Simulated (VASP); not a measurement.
# BAs: energy above the lowest point, EXX against volume, fitted and tested on a withheld row

System: BAs, 1 As and 1 B in the cell, space group F-43m. From the study “BAs: exact exchange and RPA correlation”.

Method: exact exchange and RPA correlation on PBE orbitals, beside r2SCAN, beside HSE06; plane waves and PAW (VASP 6.6.1). PBE puts the volume 1.9 % above EXX+RPA, at roughly 1/68 of its cost. r2SCAN puts the volume 0.038 % below EXX+RPA, at roughly 1/25 of its cost. HSE06 puts the volume 0.91 % below EXX+RPA, at roughly 1/7 of its cost. Exact exchange and correlation are taken on one coarse mesh and aren't self-consistent; the correlation energy is extrapolated in the response cutoff by the program, which at the first volume adds -287 meV an atom to the value at the highest cutoff and varies with the volume; a small fit error says nothing about that part. NBANDS follows the largest plane-wave count of any k point, which rises in steps with the volume.

Results; the value marked ? is withheld:

| volume (Å³/atom) | energy above the lowest point, EXX (meV/atom) |
| --- | --- |
| 12.809 | 36.10 |
| 13.217 | 10.82 |
| 13.626 | 0.00 |
| 14.035 | ? |
| 14.444 | 14.29 |

What energy above the lowest point, EXX should the row at volume = 14.035 Å³/atom hold? Fit a suitable law to the other rows.

**Law.** Energy against volume follows the Birch–Murnaghan form, which is a polynomial in the Eulerian strain: second order (which fixes B′ at 4), a parabola in t = (V/13.626)^(−2/3) − 1. In symbols, E = c0 + c1 t + c2 t², with energy above the lowest point, EXX in meV/atom.

**Fit.** Least squares on 4 rows gives c0 = 0.0059894, c1 = 211.102 and c2 = 15366.4.

| volume (Å³/atom) | t | computed | fit | computed − fit |
| --- | --- | --- | --- | --- |
| 12.809 | 0.042083 | 36.10 | 36.103 | -0.003 |
| 13.217 | 0.020525 | 10.82 | 10.812 | 0.008 |
| 13.626 | 0 | 0.00 | 0.006 | -0.006 |
| 14.444 | -0.038121 | 14.29 | 14.289 | 0.001 |

The slope vanishes at t = -0.006869, so the minimum lies at V = 13.626 × (1 + t)^(−3/2) = 13.77 Å³/atom. There B = V d²E/dV² = (4/9)(1 + t)² (d²E/dt²) / V = 157 GPa.

**Prediction.** At volume = 14.035 Å³/atom, t = -0.019523, so the law predicts 1.742 meV/atom. The computed value is 1.72 meV/atom, 0.022 below the prediction. The row lies between fitted rows, so this is an interpolation.

Measured cost of this study's runs, whether or not they are used above (VASP, PBE, BAs, 2 atoms, k-mesh 6×6×6, cutoff 440 eV), all on 8 MPI ranks of Intel Xeon Platinum 8259CL at 2.50GHz (Skylake/Cascade Lake), shared host:

| run | bands | screening cutoff | runs | wall time |
| --- | --- | --- | --- | --- |
| SCF | – | – | 10 | 1.6 to 2.8 s each |
| empty bands | – | – | 5 | 4.4 to 5.6 s each |
| ALGO = ACFDT | 544 | 200 eV | 1 | 2.7 min |
| ALGO = ACFDT | 568 | 200 eV | 1 | 2.4 min |
| ALGO = ACFDT | 584 | 200 eV | 1 | 2.3 min |
| ALGO = ACFDT | 608 | 200 eV | 1 | 2.2 min |
| ALGO = ACFDT | 616 | 200 eV | 1 | 2.4 min |

Each time is that of one step. Some steps read the files of earlier runs, which need not all be listed here.

[Hosts, paths, dates, database ids (printed as entryN), source tags and the programs' standing remarks are cut or masked in the printed files.]

[Pressures printed for these runs are not shown converged in the cutoff: they can be off by several GPa and have the wrong sign.]
